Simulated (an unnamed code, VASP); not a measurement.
# Li30Al32Si24O111 (glassy 44SiO2-29Al2O3-27Li2O (mol %)) in two plane-wave programs

Wanted: the spread between two codes on one cell, functional and k mesh. The cell is taken from a series of runs on this material, whose earlier steps may have relaxed, scaled, displaced or heated it; both programs get it as it stands.

Program: the unnamed code. Level of theory: plane waves, with VASP 6.6.1 beside it; PBE. Results are calculated unless marked as measured.

### 1. Set-up

The cell holds 197 atoms: 24 Si, 32 Al, 30 Li and 111 O. Its edges and angles: a = 13.020 Å, b = 13.020 Å, c = 13.020 Å, α = 90.0°, β = 90.0°, γ = 90.0°. As first built, before any earlier steps moved the atoms or strained the cell (in the runner's words): 197 atoms (24 Si, 32 Al, 30 Li, 111 O) placed at random at 2.58 g/cm^3, melted at 4000 K for 10 ps at fixed volume with the Morse and Coulomb pair potential with partial charges (Pedone, Malavasi, Menziani, Cormack and Segre, J. Phys. Chem. B 110, 11780 (2006)). Quenched from 4000 K to 300 K at 200 K/ps and fixed volume, held 10 ps at zero pressure, then minimised at fixed cell.

### 2. VASP: single point, PBE

A single point takes one fixed geometry, so differences don't come from the geometry; what else differs is listed under the comparison.

Lines of VASP's logs that name or quote its potential files are left out.

The input, INCAR:

```
SYSTEM = Li30Al32Si24O111
PREC = Accurate
ENCUT = 750
EDIFF = 1E-06
NELM = 120
ISMEAR = 0
SIGMA = 0.01
LREAL = Auto
ALGO = Normal
GGA = PE
NBANDS = 611
LORBIT = 11
LWAVE = .FALSE.
LCHARG = .FALSE.
ISIF = 2
LASPH = .TRUE.
GGA_COMPAT = .FALSE.
EFERMI = MIDGAP
```

The input, POSCAR:

```
Li30Al32Si24O111
1.0
   13.0201000000      0.0000000000      0.0000000000
    0.0000000000     13.0201000000      0.0000000000
    0.0000000000      0.0000000000     13.0201000000
Si Al Li O
24 32 30 111
Direct
    0.2073600000      0.0566800000      0.6517900000
    0.0434000000      0.6415200000      0.1375400000
    0.8673400000      0.4777000000      0.5907800000
    0.2120500000      0.5845600000      0.2946800000
    0.8451400000      0.5272300000      0.1872100000
    0.0644100000      0.2625800000      0.7917800000
    0.3627300000      0.4003800000      0.0480200000
    0.4754500000      0.8114900000      0.4085800000
    0.8641600000      0.3231900000      0.2900100000
    0.9094400000      0.9116000000      0.4173100000
    0.2184500000      0.7018600000      0.4903900000
    0.4345900000      0.7348200000      0.7896700000
    0.8632200000      0.9900800000      0.0019400000
    0.4252200000      0.0624000000      0.5491800000
    0.6888700000      0.2537700000      0.4539600000
    0.9345000000      0.3977600000      0.9365800000
    0.0026200000      0.2924200000      0.5717800000
    0.1687400000      0.9934000000      0.2704200000
    0.1288400000      0.9120400000      0.4961400000
    0.2956400000      0.2689300000      0.8649000000
    0.9818100000      0.6550600000      0.5093000000
    0.3345900000      0.8059400000      0.9909300000
    0.4713600000      0.0019300000      0.9609000000
    0.7248200000      0.8819900000      0.8227100000
    0.8259100000      0.2020000000      0.6472100000
    0.6756500000      0.6372500000      0.5783000000
    0.2022100000      0.1415800000      0.0499300000
    0.1562800000      0.6623400000      0.9144900000
    0.4148800000      0.4665800000      0.3252800000
    0.7735200000      0.0394300000      0.5621300000
[... 161 atom lines left out ...]
    0.8097000000      0.8445800000      0.4350400000
    0.0068000000      0.4861400000      0.8887100000
    0.5380900000      0.6794500000      0.7703600000
    0.1453600000      0.0341600000      0.9890900000
    0.2578400000      0.3915400000      0.1169600000
    0.3612000000      0.2539600000      0.7653000000
```

The input, KPOINTS:

```
Automatic mesh
0
Gamma
1 1 1
0 0 0
```

PAW data sets: Si, Al, Li_sv and O (PBE family, release 64).

Launch:

```sh
$ export OMP_NUM_THREADS=3
$ mpirun -np 1 vasp_gam
```

Numbers of over 12 decimals in the logs are rounded to 6 here.

The log of the run:

```text
[banner, memory and clock lines left out]
running    1 mpi-ranks, on    1 nodes
[...]
Offloading initialized ...    1 GPUs detected
[...]
LDA part: xc-table for (Slater+PW92), standard interpolation
 POSCAR, INCAR and KPOINTS ok, starting setup
[...]
entering main loop
       N       E                     dE             d eps       ncg     rms          rms(c)
DAV:   1     0.118497180353E+05    0.11850E+05   -0.65507E+05  1222   0.213E+03
DAV:   2    -0.343612001724E+03   -0.12193E+05   -0.11581E+05  1486   0.487E+02
DAV:   3    -0.149417289322E+04   -0.11506E+04   -0.11416E+04  1444   0.159E+02
DAV:   4    -0.156260027472E+04   -0.68427E+02   -0.68042E+02  1828   0.308E+01
[...]
DAV:  18    -0.137204054014E+04   -0.14206E-04   -0.25860E-04  1548   0.247E-02    0.216E-02
DAV:  19    -0.137204053856E+04    0.15808E-05   -0.47868E-05  1532   0.998E-03    0.117E-02
DAV:  20    -0.137204053834E+04    0.22374E-06   -0.58122E-06  1420   0.379E-03
   1 F= -.13720405E+04 E0= -.13720405E+04  d E =0.000000E+00
```

Parts of OUTCAR (step 2):

```text
  Total       92.0938651    130.9210117     87.5327487     11.1600137     -8.3090210      2.1180268
  in kB       66.8495246     95.0335550     63.5386802      8.1008829     -6.0313909      1.5374432
[...]
5.40751     11.99776      2.63071         0.429276      0.006744      0.095134
     12.04542      9.41249     12.57976        -0.026834     -0.112326     -0.265596
     12.72298      0.53890      7.86271         0.062366      0.476220     -0.460875
      3.60852     10.39290      3.14123        -0.014063      0.051895      0.409213
      1.31529      4.80793      1.42284        -0.256587      0.028524     -0.304017
     12.55541      2.78917      0.14622         0.353361      0.174454     -0.038273
      4.26708      8.00554      1.64170        -0.130919     -0.292166     -0.120129
      2.70245      4.62344      8.79456         0.055587     -0.110406      0.129363
      5.22874      3.56855      5.62885        -0.125781     -0.106444      0.000428
      8.41854     12.65580      1.14967        -0.458010     -0.193673     -0.310281
      4.94764     12.75996      9.76013         0.009197      0.236650      0.111241
      2.74021      8.06309      8.94403         0.008265      0.049406     -0.059877
     10.64732      1.50734     10.90082        -0.500943      0.171818     -0.006745
[...]
-----------------------------------------------------------------------------------
    total drift:                               -0.152721     -0.038252     -0.011543

  FREE ENERGIE OF THE ION-ELECTRON SYSTEM (eV)
  ---------------------------------------------------
  free  energy   TOTEN  =     -1372.0405383395 eV

  energy  without entropy=    -1372.0405383395  energy(sigma->0) =    -1372.04053834

[... 2 further parts left out ...]
[key lines of the parts left out:]
E-fermi :   4.8663
```

The run ends at a pressure of 7.51 GPa, with forces up to 3.7 eV/Å.

### 3. The unnamed code: single point, PBE

The unnamed code runs on its default PAW (the set named soft_2) files.

The same cell, functional and mesh now go to the unnamed code, which takes its cutoff from its data sets.

The input, input.yaml:

```yaml
crystal:
  lattice:
    - [13.0201, 0.0, 0.0]
    - [0.0, 13.0201, 0.0]
    - [0.0, 0.0, 13.0201]
  atoms:
    - { symbol: Si, position: [0.20736, 0.05668, 0.65179] }
    - { symbol: Si, position: [0.0434, 0.64152, 0.13754] }
    - { symbol: Si, position: [0.86734, 0.4777, 0.59078] }
    - { symbol: Si, position: [0.21205, 0.58456, 0.29468] }
    - { symbol: Si, position: [0.84514, 0.52723, 0.18721] }
    - { symbol: Si, position: [0.06441, 0.26258, 0.79178] }
    - { symbol: Si, position: [0.36273, 0.40038, 0.04802] }
    - { symbol: Si, position: [0.47545, 0.81149, 0.40858] }
    - { symbol: Si, position: [0.86416, 0.32319, 0.29001] }
    - { symbol: Si, position: [0.90944, 0.9116, 0.41731] }
    - { symbol: Si, position: [0.21845, 0.70186, 0.49039] }
    - { symbol: Si, position: [0.43459, 0.73482, 0.78967] }
    - { symbol: Si, position: [0.86322, 0.99008, 0.00194] }
    - { symbol: Si, position: [0.42522, 0.0624, 0.54918] }
    - { symbol: Si, position: [0.68887, 0.25377, 0.45396] }
    - { symbol: Si, position: [0.9345, 0.39776, 0.93658] }
    - { symbol: Si, position: [0.00262, 0.29242, 0.57178] }
    - { symbol: Si, position: [0.16874, 0.9934, 0.27042] }
    - { symbol: Si, position: [0.12884, 0.91204, 0.49614] }
    - { symbol: Si, position: [0.29564, 0.26893, 0.8649] }
    - { symbol: Si, position: [0.98181, 0.65506, 0.5093] }
    - { symbol: Si, position: [0.33459, 0.80594, 0.99093] }
    - { symbol: Si, position: [0.47136, 0.00193, 0.9609] }
    - { symbol: Si, position: [0.72482, 0.88199, 0.82271] }
    - { symbol: Al, position: [0.82591, 0.202, 0.64721] }
    - { symbol: Al, position: [0.67565, 0.63725, 0.5783] }
    - { symbol: Al, position: [0.20221, 0.14158, 0.04993] }
    - { symbol: Al, position: [0.15628, 0.66234, 0.91449] }
    - { symbol: Al, position: [0.41488, 0.46658, 0.32528] }
    - { symbol: Al, position: [0.77352, 0.03943, 0.56213] }
[... 161 atom lines left out ...]
    - { symbol: O, position: [0.8097, 0.84458, 0.43504] }
    - { symbol: O, position: [0.0068, 0.48614, 0.88871] }
    - { symbol: O, position: [0.53809, 0.67945, 0.77036] }
    - { symbol: O, position: [0.14536, 0.03416, 0.98909] }
    - { symbol: O, position: [0.25784, 0.39154, 0.11696] }
    - { symbol: O, position: [0.3612, 0.25396, 0.7653] }
kpoints:
  mp_grid: { grid: [1, 1, 1] }
hamiltonian:
  xc: pbe
scf:
  occupations: { method: fixed }
output:
  forces: true
  stress: true
  populations: true
  dos:
    method: { smearing: { sigma: 0.08 } }
    de: 0.1
    projected: { site_lists: { Al: [Al], Li: [Li], O: [O], Si: [Si] } }
  eigenvalues: true
```

Launch:

```sh
$ dft run input.yaml --threads 4 --pin off --max-ram 8192MiB --backend cpu --events-out ev --progress --plain --runs-dir out
```

The log of the run:

```text
Engine: dft, aarch64-unknown-linux-gnu
Pseudopotentials: kind: paw
Pseudopotential: Si, paw, valence charge 4, recommended cutoff 420 eV (normal), Si.paw
Pseudopotential: Al, paw, valence charge 3, recommended cutoff 420 eV (normal), Al.paw
Pseudopotential: Li, paw, valence charge 3, recommended cutoff 420 eV (normal), Li.paw
Pseudopotential: O, paw, valence charge 6, recommended cutoff 420 eV (normal), O.paw
Functional definition: PBE
  parameter kappa = 0.804
  parameter beta = 0.066725
  exchange = pbe_x(kappa = kappa, mu = beta*pi^2/3)
  correlation = pbe_c(beta = beta)
Crystal: 197 atoms, lattice volume = 2207.206 Å³
Basis set: ecut = 420 eV, 43147 PW (Γ), exchange–correlation on 180×180×180 points (8 copies of the dense FFT grid, shifted against one another)
Bands: 671, of which v1, the nominal top of the filled ones, is band 474 counted from 1 (473 counted from 0)
Symmetry: 1 space group operations
Space group: P1 (ITA 1), of the structure as read, at distance tolerance 1.3e-4 Å
k-points: 1
Non-local potential: Si, projectors of the file, l = 0: 2, l = 1: 2, l = 2: 2
Non-local potential: Al, projectors of the file, l = 0: 2, l = 1: 2, l = 2: 1
Non-local potential: Li, projectors of the file, l = 0: 3, l = 1: 2, l = 2: 1
Non-local potential: O, projectors of the file, l = 0: 2, l = 1: 2, l = 2: 1
PAW form: soft (Blöchl's): semilocal exchange-correlation on the pseudo side does not see the compensation charge
PAW one-centre angular grid: Si, 110 points (default); XC on 64 Gauss nodes
PAW one-centre angular grid: Al, 110 points (default); XC on 64 Gauss nodes
PAW one-centre angular grid: Li, 110 points (default); XC on 64 Gauss nodes
PAW one-centre angular grid: O, 110 points (default); XC on 64 Gauss nodes
Initial density: superposition of atomic densities (neutral atoms: chi_scale 0, normalization atom), corrected by the library's trained network
Initial wavefunctions: pseudopotential atomic-orbital guess
Functional: x = pbe(κ = 0.804, μ = 0.219515), c = pbe(β = 0.066725)
SCF iter   1: F=—  HF=-101821.127585 eV  |F-HF|=—  |Δ(HF+E_count)|=         —  Δρ=2.13e-3  dr2=1.35e-1  ethr=1.77e-3  ⟨swp⟩=5.0  Hψ=2401  notcnv=0  defer=193
preconditioner: auto → Resta (q_TF=auto, 2.370 Å⁻¹)  ε∞=3.2  [insulator: Δε(μ)=3.711 eV  Ē_g=15.955 eV  n_scr=484 (ndim 8)  ℏωp=23.6 eV  f_vac=0.074  ε∞_Penn≈3.2]
SCF iter   2: F=—  HF=-101821.127884 eV  |F-HF|=—  |Δ(HF+E_count)|=   2.99e-4  Δρ=1.18e-3  dr2=3.50e-2  ethr=1.43e-5  ⟨swp⟩=2.0  Hψ=1115  notcnv=0  defer=195
SCF iter   3: F=—  HF=-101821.131377 eV  |F-HF|=—  |Δ(HF+E_count)|=   3.49e-3  Δρ=5.05e-4  dr2=9.26e-3  ethr=3.70e-6  ⟨swp⟩=3.0  Hψ=826  notcnv=0  defer=195
SCF iter   4: F=—  HF=-101821.131796 eV  |F-HF|=—  |Δ(HF+E_count)|=   4.19e-4  Δρ=1.62e-4  dr2=6.37e-4  ethr=9.76e-7  ⟨swp⟩=3.0  Hψ=825  notcnv=0  defer=195
SCF iter   5: F=—  HF=-101821.131962 eV  |F-HF|=—  |Δ(HF+E_count)|=   1.66e-4  Δρ=1.12e-4  dr2=2.38e-4  ethr=6.72e-8  ⟨swp⟩=2.0  Hψ=917  notcnv=0  defer=195
SCF iter   6: F=—  HF=-101821.131951 eV  |F-HF|=—  |Δ(HF+E_count)|=   1.08e-5  Δρ=3.38e-5  dr2=2.56e-5  ethr=2.51e-8  ⟨swp⟩=2.0  Hψ=837  notcnv=0  defer=195
SCF iter   7: F=—  HF=-101821.131998 eV  |F-HF|=—  |Δ(HF+E_count)|=   4.66e-5  Δρ=1.28e-5  dr2=3.66e-6  ethr=2.70e-9  ⟨swp⟩=2.0  Hψ=1145  notcnv=0  defer=195
SCF iter   8: F=—  HF=-101821.132001 eV  |F-HF|=—  |Δ(HF+E_count)|=   3.41e-6  Δρ=9.44e-6  dr2=1.66e-6  ethr=3.86e-10  ⟨swp⟩=2.0  Hψ=903  notcnv=0  defer=195
SCF iter   9: F=—  HF=-101821.132001 eV  |F-HF|=—  |Δ(HF+E_count)|=   1.75e-7  Δρ=2.13e-6  dr2=1.00e-7  ethr=1.05e-11  ⟨swp⟩=16.0  Hψ=4770  notcnv=0
SCF iter  10: F=-101821.132001 eV  HF=-101821.132001 eV  |F-HF|=1.20e-8  |Δ(HF+E_count)|=   7.25e-8  Δρ=1.07e-6  dr2=2.48e-8  ethr=1.05e-11  ⟨swp⟩=4.0  Hψ=1503  notcnv=0
SCF 1 converged in 10 iterations: F = -101821.132001 eV  dr2 = 2.48e-8
  greatest PAW one-centre occupation: 1.000 electrons in one spin orbital (limit 2), on the Li atom at site 81 (counted from 0), in its partial waves of l = 0
SCF converged after 10 iterations
Free energy (F): -101821.132001 eV
Harris-Foulkes:  -101821.132001 eV  (|F-HF|=1.20e-8)
Internal energy: -101821.132001 eV  (E = F + TS)
E sigma→0 (E₀):  -101821.132001 eV
Fermi energy:    4.427047 eV
--- Per-component energies (eV) ---
  E_band       = -4929.978181
  E_kinetic    = 22450.716136
  E_local      = -55775.537765  (includes V_loc(G=0)·N_el)
  E_nonlocal   = 5259.251417
  E_hartree    = 20447.826988
  E_xc         = -11261.285667
  E_vxc        = -13114.446179  (∫ρ·V_xc dr)
  E_paw        = -45550.031323  (= ΣΔE_a)
  E_vpaw       = -4645.898505  (= ΣTr[D̂ρ^β])
  E_aug_tail   = 0.283265  (compensation charges beyond the density's cutoff)
  E_ewald      = -37392.355052
  E_smearing   = -0.000000  (= −TS)
  E_closure    = 0.000000  (closes the sum)
  Σ components = -101821.132001   (vs F -101821.132001, Δ=0.00e0)
[...]
--- Löwdin populations: 197 sites ---
  site symbol       q [e]
     0     Si      2.3045
     1     Si      2.2640
     2     Si      2.2763
     3     Si      2.2719
     4     Si      2.2524
     5     Si      2.2725
     6     Si      2.2617
     7     Si      2.3123
     8     Si      2.2593
     9     Si      2.2459
    10     Si      2.2673
    11     Si      2.2808
    12     Si      2.3347
    13     Si      2.2864
    14     Si      2.2453
    15     Si      2.3455
    16     Si      2.2241
    17     Si      2.2798
    18     Si      2.2306
    19     Si      2.2547
    20     Si      2.2628
    21     Si      2.3247
    22     Si      2.3413
    23     Si      2.2695
[...]
189      O      6.9720
   190      O      6.7741
   191      O      6.7997
   192      O      6.8876
   193      O      6.8375
   194      O      6.9637
   195      O      6.8795
   196      O      6.8179
  spilling = 0.010787 (of n_electrons = 948.000000)
```

The job ended after 88 s (4 threads of Arm Neoverse V1, shared host; peak memory 3.7 GiB).

### 4. Side by side

Known differences besides the potentials themselves: fixed occupations in the unnamed code, narrow Gaussian smearing in VASP; the cutoff is 420 eV in the unnamed code and 750 eV in VASP (PREC = Accurate, projectors in real space). Total energies have different zeros and are not compared.

Compared:

```csv
quantity,unnamed code,VASP,difference
pressure (GPa),7.62,7.51,+0.11
gap on the k mesh (eV),3.594,3.596,-0.002
```

Forces on 8 of the 197 atoms, those with the largest forces and the largest differences (eV/Å; atoms numbered as in POSCAR):

```csv
atom,"unnamed code x, y, z","VASP x, y, z"
Si7,"-0.728, -2.110, 1.195","-0.730, -2.087, 1.156"
Si23,"0.448, -0.986, -0.280","0.365, -0.959, -0.260"
O113,"-1.852, 0.784, -3.037","-1.902, 0.810, -3.101"
O117,"0.519, -0.599, 2.485","0.533, -0.624, 2.552"
O139,"0.479, -0.860, 2.783","0.500, -0.889, 2.863"
O161,"0.990, -0.959, 2.278","1.027, -0.986, 2.368"
O171,"2.069, -1.386, 0.948","2.160, -1.447, 0.958"
O184,"-2.699, 0.154, -0.447","-2.756, 0.166, -0.442"
```

The forces differ by 22 meV/Å r.m.s., which is 2.9 % of the r.m.s. force of 0.771 eV/Å (both taken over all components). A gap on the mesh is an upper bound, since the band edges may lie between its points.

### 5. Summary of results

```yaml
r_m_s_force_difference_single_point_pbe: 2.9 % of the r.m.s. force
```

The r.m.s. force difference is 2.9 % of the r.m.s. force (single point, PBE), at about the 3 % picked in this series as the mark of a large difference. Such differences can come from data sets, numerical settings and the points named under the comparisons, not from the functional's error against experiment.

[Lines on the potential files, build, host, timing and source positions are cut from VASP's logs without a mark.]

[Logs are printed without paths, hosts, clocks, repeated set-up lines and the standing remarks that a program may print on its own settings, such as how far it seeks lower states.]

[Hosts, paths, dates, database ids (printed as entryN), source tags and the programs' standing remarks are cut or masked in the printed files.]

[VASP runs that did not converge can be left out without a line of their own.]
